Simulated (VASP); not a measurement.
# Bi2Te3 (Tellurobismuthite): gap against volume and shear

Aim: follow the gap and pressure of Bi2Te3 (Tellurobismuthite) through compression, expansion and shear. All runs use PBEsol. Left out of this account: 1 further run (self-consistent run: a reference on another mesh). The start is a cell from a database of measured crystal structures.

Program: VASP 6.6.1. Level of theory: PBEsol; plane waves and PAW (Bi_d, Te). Results are calculated unless marked as measured.

**1. The starting structure**

The structure is trigonal, space group R-3m (No. 166). Conventional cell: a = 4.386 Å, b = 4.386 Å, c = 30.497 Å, α = 90.00°, β = 90.00°, γ = 120.00°. Bi has 6 Te at 3.07 to 3.25 Å nearest. Nearest to Te lie 6 Bi at 3.25 Å. Nearest to Te lie 3 Bi at 3.07 Å. Farther neighbours and most contacts between anions are not listed.

**2. Bands, cell as listed**

Levels along the symmetry lines show where the bands peak and cross; KPOINTS_OPT computes them in the converged potential. PBEsol restores the gradient expansion of exchange and is tuned for the cells of solids.

Contents of INCAR:

```
SYSTEM = Bi2Te3
PREC = Accurate
ENCUT = 400
EDIFF = 1E-06
NELM = 100
ISMEAR = -1
SIGMA = 0.05
LREAL = .FALSE.
ALGO = Normal
GGA = PS
NBANDS = 39
LORBIT = 11
LWAVE = .FALSE.
LCHARG = .FALSE.
KPAR = 4
```

Contents of POSCAR:

```
Bi2Te3
1.0
   -4.3860000000      0.0000000000      0.0000000000
    2.1930000000     -3.7983874210      0.0000000000
    2.1930000000      1.2661291403     10.1656666667
Bi Te
2 3
Direct
    0.8000000000      0.4000000000      0.2000000000
    0.2000000000      0.6000000000      0.8000000000
    0.0000000000      0.0000000000      0.0000000000
    0.4190000000      0.2095000000      0.6285000000
    0.5810000000      0.7905000000      0.3715000000
```

Contents of KPOINTS:

```
Automatic mesh
0
Gamma
8 8 8
0 0 0
```

Contents of KPOINTS_OPT:

```
Line mode
16
Line-mode
Reciprocal
  0.00000000   0.00000000   0.00000000 GAMMA
  0.00000000  -0.50000000   0.00000000 L

  0.00000000  -0.50000000   0.00000000 L
 -0.35401678  -0.32299161   0.17700839 B1

 -0.32299161  -0.32299161  -0.17700839 B
  0.00000000   0.00000000  -0.50000000 Z

  0.00000000   0.00000000  -0.50000000 Z
  0.00000000   0.00000000   0.00000000 GAMMA

  0.00000000   0.00000000   0.00000000 GAMMA
 -0.33850420  -0.33850420   0.33850420 X

 -0.33850420  -0.32299161   0.00000000 Q
 -0.50000000   0.00000000   0.00000000 F

 -0.50000000   0.00000000   0.00000000 F
 -0.48448741   0.00000000  -0.17700839 P1

 -0.48448741   0.00000000  -0.17700839 P1
  0.00000000   0.00000000  -0.50000000 Z

  0.00000000  -0.50000000   0.00000000 L
  0.00000000  -0.48448741  -0.33850420 P
```

Potentials, in the order of the species: Bi_d and Te (PBE family, release 64).

On the command line:

```
> mpirun -np 4 vasp_std
```

Output:

```text
[banner, memory and clock lines left out]
running    4 mpi-ranks, on    1 nodes
 distrk:  each k-point on    1 cores,    4 groups
 distr:  one band on    1 cores,    1 groups

 POSCAR found type information on POSCAR BiTe
 POSCAR found :  2 types and       5 ions
|                                                                             |
|               ----> ADVICE to this user running VASP <----                  |
|                                                                             |
|     You enforced a specific xc type in the INCAR file but a different       |
|     [... a line on the potential file left out ...]
|     I HOPE YOU KNOW WHAT YOU ARE DOING!                                     |
|                                                                             |

 LDA part: xc-table for (Slater+PW92), standard interpolation
 POSCAR, INCAR and KPOINTS ok, starting setup
 FFT: planning ... GRIDC
 FFT: planning ... GRID_SOFT
 FFT: planning ... GRID
 WAVECAR not read
 entering main loop
       N       E                     dE             d eps       ncg     rms          rms(c)
DAV:   1     0.392766822809E+03    0.39277E+03   -0.18290E+04  5094   0.986E+02
DAV:   2     0.215738103456E+02   -0.37119E+03   -0.35225E+03  5275   0.288E+02
DAV:   3    -0.188696161154E+02   -0.40443E+02   -0.39335E+02  6343   0.111E+02
DAV:   4    -0.204821705899E+02   -0.16126E+01   -0.16068E+01  6000   0.245E+01
DAV:   5    -0.205648240274E+02   -0.82653E-01   -0.82648E-01  7246   0.515E+00    0.780E+00
DAV:   6    -0.202941438086E+02    0.27068E+00   -0.25274E-01  7080   0.379E+00    0.542E+00
DAV:   7    -0.202932802866E+02    0.86352E-03   -0.16702E-01  6368   0.162E+00    0.105E+00
DAV:   8    -0.202916783068E+02    0.16020E-02   -0.24947E-02  5886   0.785E-01    0.487E-01
DAV:   9    -0.202912839154E+02    0.39439E-03   -0.24741E-03  6442   0.289E-01    0.309E-01
DAV:  10    -0.202913922778E+02   -0.10836E-03   -0.69595E-04  5827   0.117E-01    0.511E-02
DAV:  11    -0.202913930630E+02   -0.78527E-06   -0.29968E-05  5853   0.310E-02    0.242E-02
DAV:  12    -0.202913947906E+02   -0.17276E-05   -0.14038E-05  5880   0.139E-02    0.152E-02
DAV:  13    -0.202913946125E+02    0.17815E-06   -0.11994E-06  4478   0.567E-03
   1 F= -.20291395E+02 E0= -.20291295E+02  d E =-.198995E-03
 Start KPOINTS_OPT (optional k-point list driver)
k-point batch [1-65\144]
       N       E                     dE             ncg
DAV:   1     0.613502230809E+04   -0.34851E+05     5110
DAV:   2    -0.179698764428E+05   -0.24105E+05     5292
DAV:   3    -0.206907548570E+05   -0.27209E+04     6134
DAV:   4    -0.208027104896E+05   -0.11196E+03     5972
DAV:   5    -0.208082870780E+05   -0.55766E+01     7385
DAV:   6    -0.208083628206E+05   -0.75743E-01     6579
DAV:   7    -0.208083649779E+05   -0.21573E-02     7492
DAV:   8    -0.208083650056E+05   -0.27720E-04     5986
DAV:   9    -0.208083650065E+05   -0.89185E-06     3753
[...]
k-point batch [131-144\144]
       N       E                     dE             ncg
DAV:   1     0.525848740625E+05   -0.15655E+05     1092
DAV:   2     0.473640191602E+05   -0.52209E+04     1171
DAV:   3     0.468269704319E+05   -0.53705E+03     1344
DAV:   4     0.468072995862E+05   -0.19671E+02     1288
DAV:   5     0.468061573543E+05   -0.11422E+01     1690
DAV:   6     0.468061454614E+05   -0.11893E-01     1379
DAV:   7     0.468061450896E+05   -0.37183E-03     1707
DAV:   8     0.468061450855E+05   -0.40836E-05     1156
DAV:   9     0.468061450853E+05   -0.21832E-06      826
```

The job ended after 90 s (4 MPI ranks of Intel Xeon 6975P-C (Granite Rapids), shared host; peak memory 2 GiB).

The logs omit lines about the potential files and the build; timing stands in the text.

From OUTCAR (step 2):

```text
ion  position               nearest neighbor table
   1  0.800  0.400  0.200-   5 3.07   5 3.07   5 3.07   3 3.25   3 3.25   3 3.25
   2  0.200  0.600  0.800-   4 3.07   4 3.07   4 3.07   3 3.25   3 3.25   3 3.25
   3  0.000  0.000  0.000-   2 3.25   1 3.25   1 3.25   2 3.25   1 3.25   2 3.25
   4  0.419  0.209  0.629-   2 3.07   2 3.07   2 3.07   5 3.64   5 3.64   5 3.64
   5  0.581  0.791  0.371-   1 3.07   1 3.07   1 3.07   4 3.64   4 3.64   4 3.64

  LATTYP: Found a trigonal (rhomboedric) cell.
 ALAT       =    10.4763118882
 COS(alpha) =     0.9123624111

 Subroutine GETGRP returns: Found 12 space group operations
 (whereof 12 operations were pure point group operations)

The static configuration has the point symmetry D_3d.

 Found     65 irreducible k-points:

   k-points           NKPTS =     65   k-points in BZ     NKDIM =     65   number of bands    NBANDS=     39

   dimension x,y,z NGX =    30 NGY =   30 NGZ =   70
   dimension x,y,z NGXF=    60 NGYF=   60 NGZF=  140

   ENCUT  =  400.0 eV  29.40 Ry    5.42 a.u.   7.15  7.15 17.08*2*pi/ulx,y,z

   NELECT =      48.0000    total number of electrons

 k-points in reciprocal lattice and weights: Automatic mesh
   0.00000000  0.00000000  0.00000000       0.002
   0.12500000  0.00000000  0.00000000       0.012
   0.25000000  0.00000000  0.00000000       0.012
   0.37500000  0.00000000  0.00000000       0.012
   0.50000000  0.00000000  0.00000000       0.006
   0.00000000  0.12500000  0.00000000       0.012
   0.12500000  0.12500000  0.00000000       0.023
   0.25000000  0.12500000  0.00000000       0.023
   0.37500000  0.12500000  0.00000000       0.023
[...]
0.12500000  0.12500000  0.37500000       0.012
   0.00000000  0.00000000  0.50000000       0.002

 average (electrostatic) potential at core
       1-104.9659       2-104.9659       3 -87.9140       4 -88.0960       5 -88.0960

 E-fermi :   6.1836

 k-point     1 :       0.0000    0.0000    0.0000
  band No.  band energies     occupation
    ...
     20       4.3669      2.00000
     21       4.3669      2.00000
     22       5.2115      2.00000
     23       5.2115      2.00000
     24       6.0675      1.82110
     25       6.2924      0.20385
     26       6.7008      0.00006
     27       6.7008      0.00006
     28       7.9989      0.00000
     29       8.1643      0.00000
    ...

 k-point     2 :       0.1250    0.0000    0.0000
  band No.  band energies     occupation
    ...
     20       4.5015      2.00000
     21       4.5049      2.00000
     22       4.9831      2.00000
     23       5.3054      2.00000
     24       5.5248      2.00000
     25       7.0273      0.00000
     26       7.1528      0.00000
     27       7.2008      0.00000
     28       8.0577      0.00000
     29       8.2479      0.00000
    ...

 k-point     3 :       0.2500    0.0000    0.0000
  band No.  band energies     occupation
    ...
     20       4.1445      2.00000
     21       4.2466      2.00000
     22       4.6973      2.00000
     23       4.7760      2.00000
     24       4.7891      2.00000
     25       7.5931      0.00000
     26       7.7939      0.00000
     27       8.0335      0.00000
     28       8.4494      0.00000
     29       8.4639      0.00000
    ...

  Total       -0.5259146     -0.5259146     -0.8541854      0.0000000      0.0000000      0.0000000
  in kB       -4.9753316     -4.9753316     -8.0808857      0.0000000      0.0000000      0.0000000
  external PRESSURE =      -6.0105163 kB  Pullay stress =       0.0000000 kB

  energy-cutoff  :      400.00
  volume of cell :      169.36
      direct lattice vectors                 reciprocal lattice vectors
    -4.386000000  0.000000000  0.000000000    -0.227998176 -0.131634808  0.065580221
     2.193000000 -3.798387421  0.000000000     0.000000000 -0.263269617  0.032790111
     2.193000000  1.266129140 10.165666667     0.000000000  0.000000000  0.098370332

 POSITION                                       TOTAL-FORCE (eV/Angst)
 -----------------------------------------------------------------------------------
     -2.19300     -1.26613      2.03313        -0.000000     -0.000000      0.038226
      2.19300     -1.26613      8.13253         0.000000      0.000000     -0.038226
      0.00000      0.00000      0.00000         0.000000      0.000000     -0.000000
      0.00000     -0.00000      6.38912        -0.000000     -0.000000      0.101033
     -0.00000     -2.53226      3.77655         0.000000      0.000000     -0.101033
 -----------------------------------------------------------------------------------
    total drift:                               -0.000000     -0.000000     -0.000000

  FREE ENERGIE OF THE ION-ELECTRON SYSTEM (eV)
  ---------------------------------------------------
  free  energy   TOTEN  =       -20.2913946125 eV

  energy  without entropy=      -20.2911956178  energy(sigma->0) =      -20.29129512

 total charge
# of ion       s       p       d       tot
------------------------------------------
    1        1.591   1.135   9.945  12.671
    2        1.591   1.135   9.945  12.671
    3        1.387   1.961   0.023   3.371
    4        1.408   1.898   0.025   3.331
    5        1.408   1.898   0.025   3.331
--------------------------------------------------
tot          7.385   8.027  19.964  35.376

[... 3 further parts left out ...]
```

Spin-orbit coupling is off here; with elements this heavy it splits and shifts levels by tenths of an eV or more. The cell is typed on its shortest vectors, so the axes of tensors and the coordinates of k-points follow the printed cell and not the standard setting. The PAW data sets were made with PBE, which is usual practice but a small mismatch for other functionals.

This step gave:

```yaml
scf_cycles: 13
electrons: 48
bands: 39
irreducible_k_points: 65
symmetry_operations: 12
free_energy_toten: -20.29 eV
energy_at_zero_smearing: -20.29 eV
fermi_energy: 6.184 eV
pressure: -0.6011 GPa
metallic: no
least_gap_on_mesh_and_path: 0.2247 eV
least_direct_gap_on_mesh_and_path: 0.2247 eV
valence_top_at_k: 0, 0, 0
conduction_bottom_at_k: 0, 0, 0
least_direct_gap_at_k: 0, 0, 0
```

The electronic bands at the labelled points (eV, zero at the valence-band top; v1 is the highest filled band, c1 the lowest empty one):

| point | v4 | v3 | v2 | v1 | c1 | c2 | c3 | c4 |
| --- | --- | --- | --- | --- | --- | --- | --- | --- |
| Γ | -1.70 | -0.86 | -0.86 | 0.00 | 0.22 | 0.63 | 0.63 | 1.93 |
| 0.47 of the way | -1.93 | -0.99 | -0.87 | -0.56 | 0.98 | 1.38 | 1.49 | 2.39 |
| L | -2.91 | -2.43 | -0.91 | -0.51 | 0.52 | 1.04 | 2.73 | 2.73 |
| 0.47 of the way | -2.40 | -2.16 | -1.87 | -1.56 | 2.06 | 2.12 | 2.71 | 2.84 |
| B1 | -2.57 | -1.96 | -0.98 | -0.78 | 1.17 | 1.43 | 2.51 | 3.22 |
| jump to B | -2.57 | -1.96 | -0.98 | -0.78 | 1.17 | 1.43 | 2.51 | 3.22 |
| 0.47 of the way | -1.59 | -1.52 | -1.27 | -1.22 | 1.61 | 1.91 | 1.97 | 2.25 |
| Z | -1.41 | -1.15 | -1.15 | -0.45 | 0.80 | 1.12 | 1.12 | 1.63 |
| 0.53 of the way | -1.56 | -0.97 | -0.97 | -0.26 | 0.53 | 0.81 | 0.81 | 1.83 |
| Γ | -1.70 | -0.86 | -0.86 | 0.00 | 0.22 | 0.63 | 0.63 | 1.93 |
| 0.47 of the way | -2.39 | -0.76 | -0.71 | -0.43 | 0.76 | 1.22 | 1.32 | 2.66 |
| X | -2.99 | -1.63 | -1.39 | -0.65 | 1.04 | 1.99 | 2.04 | 3.62 |
| jump to Q | -2.99 | -1.63 | -1.39 | -0.65 | 1.04 | 1.99 | 2.04 | 3.62 |
| 0.47 of the way | -3.18 | -0.94 | -0.60 | -0.57 | 0.83 | 0.88 | 1.23 | 3.31 |
| F | -2.02 | -1.83 | -1.55 | -0.96 | 0.82 | 1.48 | 2.05 | 2.62 |
| 0.53 of the way | -2.24 | -1.60 | -1.48 | -1.05 | 0.92 | 1.41 | 1.91 | 2.58 |
| P1 | -2.48 | -1.36 | -1.34 | -1.24 | 1.14 | 1.27 | 1.68 | 2.55 |
| 0.47 of the way | -2.25 | -1.37 | -0.92 | -0.58 | 0.95 | 1.19 | 1.93 | 2.65 |
| Z | -1.41 | -1.15 | -1.15 | -0.45 | 0.80 | 1.12 | 1.12 | 1.63 |
| jump to L | -2.91 | -2.43 | -0.91 | -0.51 | 0.52 | 1.04 | 2.73 | 2.73 |
| 0.47 of the way | -2.78 | -2.00 | -1.04 | -0.78 | 0.79 | 1.21 | 2.08 | 2.64 |
| P | -2.48 | -1.36 | -1.34 | -1.24 | 1.14 | 1.27 | 1.68 | 2.55 |

Of the projections kept (Bi, Te), the largest for each band there; the rest of the weight can lie on other orbitals:

| point | v4 | v3 | v2 | v1 | c1 | c2 | c3 | c4 |
| --- | --- | --- | --- | --- | --- | --- | --- | --- |
| Γ | Te 0.72 | Te 0.93 | Te 0.93 | Te 0.77 | Bi 0.67 | Bi 0.72 | Bi 0.72 | Te 0.53 |
| L | Te 0.66 | Te 0.85 | Te 0.93 | Te 0.81 | Bi 0.65 | Bi 0.64 | Te 0.66 | Te 0.61 |
| B1 | Te 0.53 | Te 0.86 | Te 0.87 | Te 0.78 | Bi 0.54 | Bi 0.60 | Te 0.57 | Bi 0.53 |
| B | Te 0.53 | Te 0.86 | Te 0.87 | Te 0.78 | Bi 0.54 | Bi 0.61 | Te 0.57 | Bi 0.53 |
| Z | Te 0.60 | Te 0.94 | Te 0.94 | Te 0.57 | Te 0.64 | Bi 0.58 | Bi 0.58 | Bi 0.64 |
| Γ | Te 0.72 | Te 0.93 | Te 0.93 | Te 0.77 | Bi 0.67 | Bi 0.72 | Bi 0.72 | Te 0.53 |

Force by atom:

| atom | x (eV/Å) | y (eV/Å) | z (eV/Å) | size |
| --- | --- | --- | --- | --- |
| Bi1 | 0.000 | 0.000 | 0.038 | 0.038 |
| Bi2 | 0.000 | 0.000 | -0.038 | 0.038 |
| Te3 | 0.000 | 0.000 | 0.000 | 0.000 |
| Te4 | 0.000 | 0.000 | 0.101 | 0.101 |
| Te5 | 0.000 | 0.000 | -0.101 | 0.101 |

The gap is 0.22 eV, direct at Γ.

(Part 1 of 4 ends here.)

[Lines on the potential files, build, host, timing and source positions are cut from VASP's logs without a mark.]

[Logs are printed without paths, hosts, clocks, repeated set-up lines and the standing remarks that a program may print on its own settings, such as how far it seeks lower states.]

[Hosts, paths, dates, database ids (printed as entryN), source tags and the programs' standing remarks are cut or masked in the printed files.]

[A measured line is paired with the nearest computed mode of its activity, which favours agreement.]

[In band tables of VASP the shares of atoms and orbitals are scaled to a sum of 1 inside the atoms' spheres.]
